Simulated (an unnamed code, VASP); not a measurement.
# ZrC: VASP beside the unnamed code, part 2 of 2

Aim: how closely do two programs agree when they are given the same cell, functional and k mesh? The cell is taken from a series of runs on this material, whose earlier steps may have relaxed, scaled, displaced or heated it; both programs get it as it stands.

VASP 6.6.1 and the unnamed code.

So far: The structure; VASP: zone-centre phonons, PBEsol.

**3. The unnamed code: zone-centre phonons, PBEsol**

Level of this step: the unnamed code beside VASP: Kohn-Sham DFT, plane waves, PBEsol (unnamed code).

The unnamed code runs on its default PAW (the set named soft_2) files.

The same cell, functional, mesh and smearing now go to the unnamed code, which takes its cutoff from its data sets.

input.yaml reads:

```yaml
crystal:
  lattice:
    - [0.0, 2.3344244916, 2.3344244916]
    - [2.3344244916, 0.0, 2.3344244916]
    - [2.3344244916, 2.3344244916, 0.0]
  atoms:
    - { symbol: Zr, position: [0.5, 0.5, 0.5] }
    - { symbol: C, position: [0.0, 0.0, 0.0] }
kpoints:
  mp_grid: { grid: [16, 16, 16] }
hamiltonian:
  xc: pbesol
scf:
  occupations: { method: methfessel_paxton, width: 0.2 }
output:
  eigenvalues: true
phonons:
  method: dfpt
  qmesh: [4, 4, 4]
  temperatures: { t_max: 1000, t_step: 50 }
  qpath:
    path:
      - [[0.0, 0.0, 0.0], [0.5, 0.0, 0.5], [0.625, 0.25, 0.625]]
      - [[0.375, 0.375, 0.75], [0.0, 0.0, 0.0], [0.5, 0.5, 0.5], [0.5, 0.25, 0.75], [0.5, 0.0, 0.5]]
    npoints: 10
```

Started as:

```sh
$ dft run input.yaml --threads 4 --pin off --max-ram 8192MiB --backend cpu --events-out ev --progress --plain --runs-dir out
```

Numbers of over 12 decimals in the logs are rounded to 6 here.

Output:

```text
Engine: dft, aarch64-unknown-linux-gnu
Pseudopotentials: kind: paw
Pseudopotential: Zr, paw, valence charge 12, recommended cutoff 420 eV (normal), Zr.paw
Pseudopotential: C, paw, valence charge 4, recommended cutoff 420 eV (normal), C.paw
Functional definition: PBEsol
  exchange = pbesol_x
  correlation = pbesol_c
Crystal: 2 atoms, lattice volume = 25.443 Å³
Basis set: ecut = 420 eV, 531 PW (Γ), exchange–correlation on 48×48×48 points (8 copies of the dense FFT grid, shifted against one another)
Bands: 12, of which v1, the nominal top of the filled ones, is band 8 counted from 1 (7 counted from 0)
Symmetry: 48 space group operations
k-points: 145 of 4096
Non-local potential: Zr, projectors of the file, l = 0: 3, l = 1: 2, l = 2: 2, l = 3: 2
Non-local potential: C, projectors of the file, l = 0: 2, l = 1: 2, l = 2: 1
PAW form: soft (Blöchl's): semilocal exchange-correlation on the pseudo side does not see the compensation charge
PAW frozen core: Zr, regenerated for the run's functional, and the local potential with it (the file was generated under x = pbe(κ = 0.804, μ = 0.219515), c = pbe(β = 0.066725))
PAW frozen core: C, regenerated for the run's functional, and the local potential with it (the file was generated under x = pbe(κ = 0.804, μ = 0.219515), c = pbe(β = 0.066725))
PAW one-centre angular grid: Zr, 590 points (default); XC on 64 Gauss nodes
PAW one-centre angular grid: C, 110 points (default); XC on 64 Gauss nodes
Initial density: superposition of atomic densities (neutral atoms: chi_scale 0, normalization atom), corrected by the library's trained network
Initial wavefunctions: pseudopotential atomic-orbital guess
Functional: x = pbesol(κ = 0.804, μ = 0.123457), c = pbesol(β = 0.046)
SCF iter   1: F=—  HF=-4377.179243 eV  |F-HF|=—  |Δ(HF+E_count)|=         —  Δρ=9.01e-3  dr2=2.63e-2  ethr=1.77e-3  ⟨swp⟩=5.0  Hψ=8687  notcnv=0
preconditioner: auto → none  [metal: Δε(μ)=0.091 eV  Ē_g=18.029 eV  σ=0.200 eV  W_gap=0.37  n_scr=8 (ndim 8)  ℏωp=27.5 eV  f_vac=0.000  D(μ)=0.32/eV (n_scr^D=0)  sad-step TF]
SCF iter   2: F=—  HF=-4377.175251 eV  |F-HF|=—  |Δ(HF+E_count)|=   3.99e-3  S|Δr|=    0.00e0  Δρ=5.63e-3  dr2=1.10e-2  ethr=1.64e-4  ⟨swp⟩=1.0  Hψ=2900  notcnv=0
SCF iter   3: F=—  HF=-4377.172807 eV  |F-HF|=—  |Δ(HF+E_count)|=   2.44e-3  S|Δr|=    0.00e0  Δρ=6.66e-4  dr2=5.40e-5  ethr=6.85e-5  ⟨swp⟩=2.0  Hψ=2219  notcnv=0
SCF iter   4: F=—  HF=-4377.172786 eV  |F-HF|=—  |Δ(HF+E_count)|=   2.10e-5  S|Δr|=    0.00e0  Δρ=1.54e-4  dr2=2.40e-6  ethr=3.38e-7  ⟨swp⟩=2.0  Hψ=2830  notcnv=0
SCF iter   5: F=—  HF=-4377.172788 eV  |F-HF|=—  |Δ(HF+E_count)|=   1.09e-6  S|Δr|=    0.00e0  Δρ=2.02e-5  dr2=6.60e-8  ethr=1.50e-8  ⟨swp⟩=2.3  Hψ=2885  notcnv=0
SCF iter   6: F=—  HF=-4377.172787 eV  |F-HF|=—  |Δ(HF+E_count)|=   8.01e-7  S|Δr|=    0.00e0  Δρ=1.16e-6  dr2=1.47e-10  ethr=4.12e-10  ⟨swp⟩=2.0  Hψ=2854  notcnv=0
SCF iter   7: F=-4377.172787 eV  HF=-4377.172787 eV  |F-HF|=1.82e-12  |Δ(HF+E_count)|=  9.09e-12  S|Δr|=    0.00e0  Δρ=5.08e-8  dr2=3.66e-13  ethr=1.00e-12  ⟨swp⟩=6.0  Hψ=7307  notcnv=0
SCF 1 converged in 7 iterations: F = -4377.172787 eV  dr2 = 3.66e-13
  greatest PAW one-centre occupation: 0.996 electrons in one spin orbital (limit 2), on the Zr atom at site 0 (counted from 0), in its partial waves of l = 0
Initial density: read from a saved state, or passed on in memory by an earlier SCF of this step, an earlier step, the calling program or the single point that the run made first
iter 1 solved again at ethr=4.46e-8 eV; its pass at ethr=3.10e-3 eV (dr2=7.13e-6 eV) is discarded
SCF iter   1: F=—  HF=-4377.172788 eV  |F-HF|=—  |Δ(HF+E_count)|=         —  Δρ=1.05e-6  dr2=3.04e-10  ethr=4.46e-8  ⟨swp⟩=3.1  Hψ=13829  notcnv=0
eigensolver tolerance schedule: the retry pair's looser diagonalisation over-reported the residual by 23434.31 of it (diagonalisation noise at 0.51 of the residual, at the tolerance the schedule requests for it); recorded, not acted on — ethr = c·dr2/N_el stays at c = 1.0e-1
preconditioner: auto → none  [metal: Δε(μ)=0.066 eV  Ē_g=18.042 eV  σ=0.200 eV  W_gap=0.28  n_scr=8 (ndim 8)  ℏωp=27.5 eV  f_vac=0.000  D(μ)=0.33/eV (n_scr^D=0)]
SCF iter   2: F=—  HF=-4377.172787 eV  |F-HF|=—  |Δ(HF+E_count)|=   7.36e-7  S|Δr|=    0.00e0  Δρ=7.21e-7  dr2=1.53e-10  ethr=1.90e-12  ⟨swp⟩=3.0  Hψ=3784  notcnv=0
SCF iter   3: F=—  HF=-4377.172787 eV  |F-HF|=—  |Δ(HF+E_count)|=  2.73e-11  S|Δr|=    0.00e0  Δρ=4.05e-7  dr2=4.65e-11  ethr=1.00e-12  ⟨swp⟩=1.0  Hψ=1741  notcnv=0
SCF iter   4: F=-4377.172787 eV  HF=-4377.172787 eV  |F-HF|=7.28e-12  |Δ(HF+E_count)|=  1.18e-11  S|Δr|=    0.00e0  Δρ=1.45e-7  dr2=6.06e-12  ethr=1.00e-12  ⟨swp⟩=1.1  Hψ=4071  notcnv=0
SCF 2 converged in 4 iterations: F = -4377.172787 eV  dr2 = 6.06e-12
phonons: the bands overlap, so this run is a metal and interpolates without the dipole-dipole term. If the crystal is really an insulator or semiconductor, its LO-TO splitting is missing
NSCF: frozen V_eff on 145 k-points
NSCF: frozen V_eff on 349 k-points
DFPT response loops at q = (0, 0, 0) (fractional): preconditioner auto → Kerker (q_TF=auto, 2.525 Å⁻¹) (partly filled bands, converged f_vac=0.000); β = 1.00, the filter's whole step (`scf.mixing.beta` (0.50) is not read by the response loops under this deck's `scf.mixing.preconditioner`; to damp them name `kerker` or `kerker_dos`, under which they read `scf.mixing.beta`, and type it under 1.00, their step now; both keys bind the ground state too); Broyden in place of MSR1
NSCF: frozen V_eff on 4352 k-points
DFPT response loops at q = (0, 0, 0.25) (fractional): mixed as the last ones told, above
NSCF: frozen V_eff on 2196 k-points
DFPT response loops at q = (0, 0, -0.5) (fractional): mixed as the last ones told, above
NSCF: frozen V_eff on 2320 k-points
DFPT response loops at q = (0, 0.25, 0.25) (fractional): mixed as the last ones told, above
NSCF: frozen V_eff on 8192 k-points
DFPT response loops at q = (0, 0.25, -0.5) (fractional): mixed as the last ones told, above
NSCF: frozen V_eff on 4352 k-points
DFPT response loops at q = (0, 0.25, -0.25) (fractional): mixed as the last ones told, above
NSCF: frozen V_eff on 1242 k-points
DFPT response loops at q = (0, -0.5, -0.5) (fractional): mixed as the last ones told, above
NSCF: frozen V_eff on 2320 k-points
DFPT response loops at q = (0.25, -0.5, -0.25) (fractional): mixed as the last ones told, above
SCF converged after 7 iterations
Stability not checked: this state was not tested for a lower state beside it, because cold or Methfessel-Paxton smearing, or corrected tetrahedra, fill the levels in a way that the test cannot read (fill_not_monotonic; see scf.lower_state_search)
Free energy (F): -4377.172787 eV
Harris-Foulkes:  -4377.172787 eV  (|F-HF|=1.82e-12)
Internal energy: -4377.172565 eV  (E = F + TS)
E sigma→0 (E₀):  -4377.172731 eV
Entropy (-TS):   -0.000222 eV (-0.111 meV/atom)
Fermi energy:    15.075469 eV
Step filling:    the computed levels leave a gap of 0.0014 eV = 0.0 smearing widths at the electron count; against every level under it full and every level over it empty, smearing changes F+E_penalty+E_count by -0.396 meV and its σ→0 estimate by -0.340 meV
--- Per-component energies (eV) ---
  E_band       = -44.123348
  E_kinetic    = 423.216325
  E_local      = -585.144935  (includes V_loc(G=0)·N_el)
  E_nonlocal   = 106.200458
  E_hartree    = 175.364780
  E_xc         = -210.142764
  E_vxc        = -252.287036  (∫ρ·V_xc dr)
  E_paw        = -2994.278617  (= ΣΔE_a)
  E_vpaw       = -86.837742  (= ΣTr[D̂ρ^β])
  E_aug_tail   = 0.000029  (compensation charges beyond the density's cutoff)
  E_ewald      = -1292.574663
  E_core_change = 0.186821  (= ΣΔE_core)
  E_smearing   = -0.000222  (= −TS)
  E_closure    = 0.000000  (closes the sum)
  Σ components = -4377.172787   (vs F -4377.172787, Δ=0.00e0)
--- Band table (eV; the first three rows and the last of 145) ---
  k-point 0: bands = [... 4 lower, 3.7276, 16.0399, 16.0399, 16.0399, 16.1482, 16.1482, 16.1482, 17.9475]
  k-point 1: bands = [... 4 lower, 3.8212, 15.2624, 15.4739, 15.4739, 16.3754, 16.3754, 16.7200, 18.4764]
  k-point 2: bands = [... 4 lower, 4.0920, 14.2983, 14.6773, 14.6773, 16.6698, 16.6698, 17.1549, 19.5395]
  k-point 144: bands = [... 4 lower, 5.6349, 12.3879, 12.7176, 12.7176, 18.4187, 18.4187, 20.9157, 22.3092]
--- Phonons (Γ-DFPT): 2 representative perturbations + reference (Σ response iterations 6) ---
  ASR residual: 3.548e-5 → 0.000e0 eV/Å²; symmetrization residual: 2.227e-9 eV/Å²
  ASR residual per site (eV/Å²): 2.46e-5 3.55e-5
  Γ frequencies (cm⁻¹): 0.00 0.00 0.00 443.50 443.50 443.50
--- Phonons (arbitrary-q DFPT): 8 irreducible q on the 4×4×4 mesh ---
  q = [0.0000, 0.0000, 0.0000] (star 1, of the zone-centre solve; hermiticity 5.80e-10, symmetrization 2.41e-14): -0.00 -0.00 0.00 443.50 443.50 443.50
  q = [0.0000, 0.0000, 0.2500] (star 8, 2 solved perturbations on 2176 of 4096 k-point pairs; hermiticity 4.65e-8, symmetrization 3.09e-14): 140.35 140.35 226.13 480.67 480.67 596.44
  q = [0.0000, 0.0000, -0.5000] (star 4, 2 solved perturbations on 1098 of 4096 k-point pairs; hermiticity 2.34e-9, symmetrization 1.14e-9): 189.54 189.54 329.64 528.46 528.46 665.71
  q = [0.0000, 0.2500, 0.2500] (star 6, 4 solved perturbations in 3616 linear systems a pass and spin channel, the states on 1160 of 4096 k-point pairs; hermiticity 5.73e-8, symmetrization 2.96e-14): 151.39 151.39 221.11 445.19 445.19 597.62
  q = [0.0000, 0.2500, -0.5000] (star 24, 4 solved perturbations in 12544 linear systems a pass and spin channel, the states on 4096 of 4096 k-point pairs; hermiticity 2.39e-8, symmetrization 1.29e-14): 202.49 224.22 284.87 496.66 545.05 600.85
  q = [0.0000, 0.2500, -0.2500] (star 12, 4 solved perturbations in 6672 linear systems a pass and spin channel, the states on 2176 of 4096 k-point pairs; hermiticity 3.58e-8, symmetrization 1.85e-14): 185.08 204.24 284.80 502.93 536.52 633.85
  q = [0.0000, -0.5000, -0.5000] (star 3, 4 solved perturbations in 1940 linear systems a pass and spin channel, the states on 621 of 4096 k-point pairs; hermiticity 8.77e-8, symmetrization 2.84e-14): 214.55 214.55 268.75 470.56 470.56 544.18
  q = [0.2500, -0.5000, -0.2500] (star 6, 4 solved perturbations in 3498 linear systems a pass and spin channel, the states on 1160 of 4096 k-point pairs; hermiticity 2.75e-8, symmetrization 4.83e-14): 245.54 245.54 252.09 518.97 518.97 595.00
  sum rule: each row above includes the acoustic sum rule's correction from the zone centre's row sums; it moved no ω² by more than (0.90 cm⁻¹)²
  mesh force constants: q→R imaginary residual 5.09e-19; ASR residual 3.548e-5 → 0.000e0 eV/Å²; symmetrization residual 2.487e-14 eV/Å²
  interpolated dispersion: 62 rows × 6 modes
  density of states and harmonic sums: on the 24×24×24 q-mesh, interpolated from the force constants of a 4×4×4 supercell (no non-analytic term)
  largest difference from the sums on the solved wave vectors: F 9.68e-3 eV, S 1.37e-5 and C_V 4.02e-6 eV/K
  zero-point energy: 0.140738 eV/cell   skipped modes (ω ≤ 0): 3   left out of the sums: 3.62e-5 of the cell's modes: C_V's classical limit lies that fraction below 3 k_B per atom; for a crystal, a wire or a layer, F and S can be off by more, and a phonons.interpolated_qmesh denser along its periods is the remedy for the sampling
```

Wall time 4 min (4 threads of Arm Neoverse V1, shared host); peak memory 3.2 GiB.

Reading the cycles: dr2 is the Hartree energy of the density residual (eV), the measure of convergence; HF is the Harris–Foulkes estimate of the energy, which meets the free energy F at convergence.

**4. Side by side**

Known differences besides the potentials themselves: VASP's run holds the zone centre alone; the cutoff is 420 eV in the unnamed code and 600 eV in VASP; the unnamed code makes its cores anew for this functional, VASP keeps those of its PBE data sets. Total energies have different zeros and are not compared.

The two programs side by side:

| quantity | unnamed code | VASP | difference |
| --- | --- | --- | --- |
| optical mode 1 to 3 (cm⁻¹) | 443.5 | 445.2 | -0.38 % |

Modes are paired by rising frequency, not by their patterns, so a pair may set unlike modes beside each other; they are those without the splitting of longitudinal modes.

**5. What came out**

- r.m.s. difference of the optical zone-centre modes, each program's sorted by frequency (zone-centre phonons, PBEsol): 1.7 cm⁻¹

In words: The r.m.s. difference of the optical zone-centre modes, each program's sorted by frequency is 1.7 cm⁻¹ (zone-centre phonons, PBEsol). Such differences can come from data sets, numerical settings and the points named under the comparisons, not from the functional's error against experiment.

[Lines on the potential files, build, host, timing and source positions are cut from VASP's logs without a mark.]

[Logs are printed without paths, hosts, clocks, repeated set-up lines and the standing remarks that a program may print on its own settings, such as how far it seeks lower states.]

[Hosts, paths, dates, database ids (printed as entryN), source tags and the programs' standing remarks are cut or masked in the printed files.]

[VASP runs that did not converge can be left out without a line of their own.]
